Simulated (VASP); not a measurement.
# BIr (P-6m2) in VASP: single point with PBEsol

Aim: the single point of BIr with PBEsol.

All numbers are computed with VASP 6.6.1; they aren't measurements. Logs are shortened: lines on timing, memory, paths and dates and some standing lists are left out, and cuts for length are marked.

### 1 The cell of the first run

Symmetry: P-6m2, No. 187, hexagonal system. The conventional cell has a = 3.042 Å, b = 3.042 Å, c = 2.703 Å, α = 90.00°, β = 90.00°, γ = 120.00°. Within 2.9 Å of B (site symmetry -6m2) lie 6 Ir at 2.22 Å and 2 B at 2.70 Å. Ir (site symmetry -6m2) has 6 B at 2.22 Å and 2 Ir at 2.70 Å within 2.9 Å.

### 2 Single point, PBEsol

Contents of INCAR:

```
PREC = Accurate ; ENCUT = 520
EDIFF = 1E-7 ; ISMEAR = -1
SIGMA = 0.15 ; LREAL = F
LASPH = T ; NELM = 100
ALGO = Normal ; ISIF = 2
LWAVE = F ; LCHARG = T
GGA = PS ; LELF = T
LVHAR = T ; NBANDS = 13
```

Contents of KPOINTS:

```
regular mesh
0
Gamma
  10 10 10
```

Contents of POSCAR:

```
BIr
1.0
    3.0421100000      0.0000000000      0.0000000000
   -1.5210500000      2.6345400000      0.0000000000
    0.0000000000      0.0000000000      2.7029700000
B Ir
1 1
Direct
    0.3333333333      0.6666666667      0.5000000000
    0.0000000000      0.0000000000      0.0000000000
```

Potentials or basis: VASP PAW PBE potentials, release 64 (B, Ir).

The run is started by

```sh
$ cat potpaw_PBE.64/B/POTCAR potpaw_PBE.64/Ir/POTCAR > POTCAR
$ mpirun -np 1 vasp_std > vasp.out
```

OUTCAR:

```text
PREC = Accurate
   ENCUT = 520
   EDIFF = 1E-7
   ISMEAR = -1
   LREAL = F
   LASPH = T
   NELM = 100
   ISIF = 2
   GGA = PS

 ion  position               nearest neighbor table
   1  0.333  0.667  0.500-   2 2.22   2 2.22   2 2.22   2 2.22   2 2.22   2 2.22
   2  0.000  0.000  0.000-   1 2.22   1 2.22   1 2.22   1 2.22   1 2.22   1 2.22

  LATTYP: Found a hexagonal cell.
 ALAT       =     3.0421100000
 C/A-ratio  =     0.8885181667

  Lattice vectors:

 A1 = (   3.0421100000,   0.0000000000,   0.0000000000)
 A2 = (  -1.5210500000,   2.6345400000,   0.0000000000)
 A3 = (   0.0000000000,   0.0000000000,   2.7029700000)

Analysis of symmetry for initial positions (statically):
=====================================================================
 Subroutine PRICEL returns:
 Original cell was already a primitive cell.

 Routine SETGRP: Setting up the symmetry group for a
 hexagonal supercell.

 Subroutine GETGRP returns: Found 12 space group operations
 (whereof 12 operations were pure point group operations)
 out of a pool of 24 trial point group operations.

The static configuration has the point symmetry D_3h.

Analysis of symmetry for dynamics (positions and initial velocities):
=====================================================================
 Subroutine PRICEL returns:
 Original cell was already a primitive cell.

 Routine SETGRP: Setting up the symmetry group for a
 hexagonal supercell.

 Subroutine GETGRP returns: Found 12 space group operations
 (whereof 12 operations were pure point group operations)
 out of a pool of 24 trial point group operations.

The dynamic configuration has the point symmetry D_3h.

 Subroutine INISYM returns: Found 12 space group operations
 (whereof 12 operations are pure point group operations),
 and found     1 'primitive' translations

----------------------------------------------------------------------------------------

                                     Primitive cell

  volume of cell :      21.6631

  direct lattice vectors                    reciprocal lattice vectors
     3.042110000  0.000000000  0.000000000     0.328719211  0.189785828  0.000000000
    -1.521050000  2.634540000  0.000000000     0.000000000  0.379572905  0.000000000
     0.000000000  0.000000000  2.702970000     0.000000000  0.000000000  0.369963411

  length of vectors
[... 84 lines left out ...]
   EDIFFG = 0.1E-05   stopping-criterion for IOM
   NSW    =      0    number of steps for IOM
   IBRION =     -1    ionic relax: 0-MD 1-quasi-New 2-CG
   NFREE  =      0    steps in history (QN), initial steepest desc. (CG)
   ISIF   =      2    stress and relaxation
   ISYM   =      2    0-nonsym 1-usesym 2-fastsym
   POTIM  = 0.5000    time-step for ionic-motion
   TEBEG  =    0.0;   TEEND  =   0.0 temperature during run
   PSTRESS=    0.0 pullay stress
   NELECT =      12.0000    total number of electrons
   NUPDOWN=      -1.0000    fix difference up-down
   EMIN   =  10.00;   EMAX   =-10.00  energy-range for DOS
   EFERMI =   0.00;   METHOD = LEGACY
   ISMEAR =    -1;   SIGMA  =   0.15  broadening in eV -4-tet -1-fermi 0-gaus
   EFERMI_NEDOS =   21; number of points for ismear=-14 and -15
   IALGO  =     38    algorithm
   IMIX   =      4    mixing-type and parameters
     AMIX     =   0.40;   BMIX     =  1.00
     AMIX_MAG =   1.60;   BMIX_MAG =  1.00
  volume/ion in A,a.u.               =      10.83        73.09
  Fermi-wavevector in a.u.,A,eV,Ry     =   1.344502  2.540741 24.595073  1.807687
  Thomas-Fermi vector in A             =   2.472491
   LORBIT       =      0    0 simple, 1 ext, 2 COOP (PROOUT), +10 PAW based schemes
   GGA     = PS    functional components
   LHFCALC =     F    Hartree Fock is set to
   AEXX    =    0.0000 exact exchange contribution
   IVDW    =     0    specifies the selected vdW correction
   LEPSILON=     F    determine dielectric tensor
   LRPA    =     F    only Hartree local field effects (RPA)
 non-spin polarized calculation
  energy-cutoff  :      520.00
  volume of cell :       21.66
 maximum number of plane-waves:       592
 NGX is ok and might be reduce to    24
   NGX = 11   NGY = 11   NGZ = 11

 number of electron      12.0000006 magnetization

 Free energy of the ion-electron system (eV)
  ---------------------------------------------------
  ext. energy  EPLUGINS =         0.00000000
  ---------------------------------------------------
  free energy    TOTEN  =       -17.30448602 eV

  energy without entropy =      -17.24733825  energy(sigma->0) =      -17.27591214

 E-fermi :   9.0866     XC(G=0): -13.2536

 val. band max:        9.0811940198   @ k =   0.4000   0.1000   0.5000
 cond. band min:       9.1143580802   @ k =   0.4000   0.1000   0.0000
 fundamental gap:      0.0331640604
 Fermi energy:         9.0866202555

 k-point     1 :       0.0000    0.0000    0.0000
  band No.  band energies     occupation
      1      -4.1731      2.00000
      2       2.6696      2.00000
      3       4.0254      2.00000
      4       4.0254      2.00000
      5       8.0201      1.99837
      6       8.0201      1.99837
      7      11.8190      0.00000
      8      14.8041      0.00000
      9      14.8041      0.00000
     10      17.3215      0.00000
     11      23.0296      0.00000
     12      23.0296      0.00000
     13      23.5238      0.00000
[... 354 lines left out ...]
  band No.  band energies     occupation
      1      -0.6140      2.00000
      2       1.6521      2.00000
      3       3.4956      2.00000
      4       5.5200      2.00000
      5       6.3057      2.00000
      6       8.0410      1.99812
      7       9.2686      0.45830
      8      11.1221      0.00000
      9      15.8683      0.00000
     10      20.9670      0.00000
     11      21.5812      0.00000
     12      25.2211      0.00000
     13      27.5129      0.00000

 [... further k-points ...]
[... 5 lines left out ...]
  --------------------------------------------------------------------------------------
  -------------------------------------------------------------------------------------
  Total       -0.6178753     -0.6178732     -0.3841576     -0.0000012      0.0000000      0.0000000
  in kB      -45.6972941    -45.6971365    -28.4118241     -0.0000867      0.0000000      0.0000000
  external PRESSURE =     -39.9354182 kB  Pullay stress =       0.0000000 kB

 VOLUME and BASIS-vectors are now :
 -----------------------------------------------------------------------------
  energy-cutoff  :      520.00
  volume of cell :       21.66
      direct lattice vectors                 reciprocal lattice vectors
     3.042110000  0.000000000  0.000000000     0.328719211  0.189785828  0.000000000
    -1.521050000  2.634540000  0.000000000     0.000000000  0.379572905  0.000000000
     0.000000000  0.000000000  2.702970000     0.000000000  0.000000000  0.369963411

 POSITION                                       TOTAL-FORCE (eV/Angst)
 -----------------------------------------------------------------------------------
      0.00000      1.75636      1.35149        -0.000000     -0.000000      0.000000
      0.00000      0.00000      0.00000         0.000000      0.000000      0.000000
 -----------------------------------------------------------------------------------
    total drift:                                0.000009      0.000008     -0.000000

  FREE ENERGIE OF THE ION-ELECTRON SYSTEM (eV)
  ---------------------------------------------------
  free  energy   TOTEN  =       -17.3044860202 eV

  energy  without entropy=      -17.2473382543  energy(sigma->0) =      -17.27591214
```

stdout:

```text
POSCAR found type information on POSCAR B Ir
 POSCAR found :  2 types and       2 ions
 scaLAPACK will be used
 -----------------------------------------------------------------------------
|                                                                             |
|                                                                             |
|     You enforced a specific xc type in the INCAR file but a different       |
|     I HOPE YOU KNOW WHAT YOU ARE DOING!                                     |
|                                                                             |
 -----------------------------------------------------------------------------

 LDA part: xc-table for (Slater+PW92), standard interpolation
 POSCAR, INCAR and KPOINTS ok, starting setup
 FFT: planning ... GRIDC
 FFT: planning ... GRID_SOFT
 FFT: planning ... GRID
 WAVECAR not read
 entering main loop
```

Run time: 12 s. Hardware: 1 thread of Intel Xeon 6975P-C, shared host; peak memory 0.15 GiB.

What came out:

| Quantity | Value |
| --- | --- |
| Free energy | -17.3045 eV |
| Pressure | -4.0 GPa |
| Band gap on the k mesh | zero (band 6 reaches 9.20 eV, above the bottom of band 7 at 8.12 eV) |

Stress tensor (GPa, compression positive):
```
-4.57  0.00  0.00
 0.00 -4.57  0.00
 0.00  0.00 -2.84
```

Caveat: the PAW data sets were made with another functional, which shifts forces and pressure a little; spin-orbit coupling is left out, which moves the levels of the heavy elements.
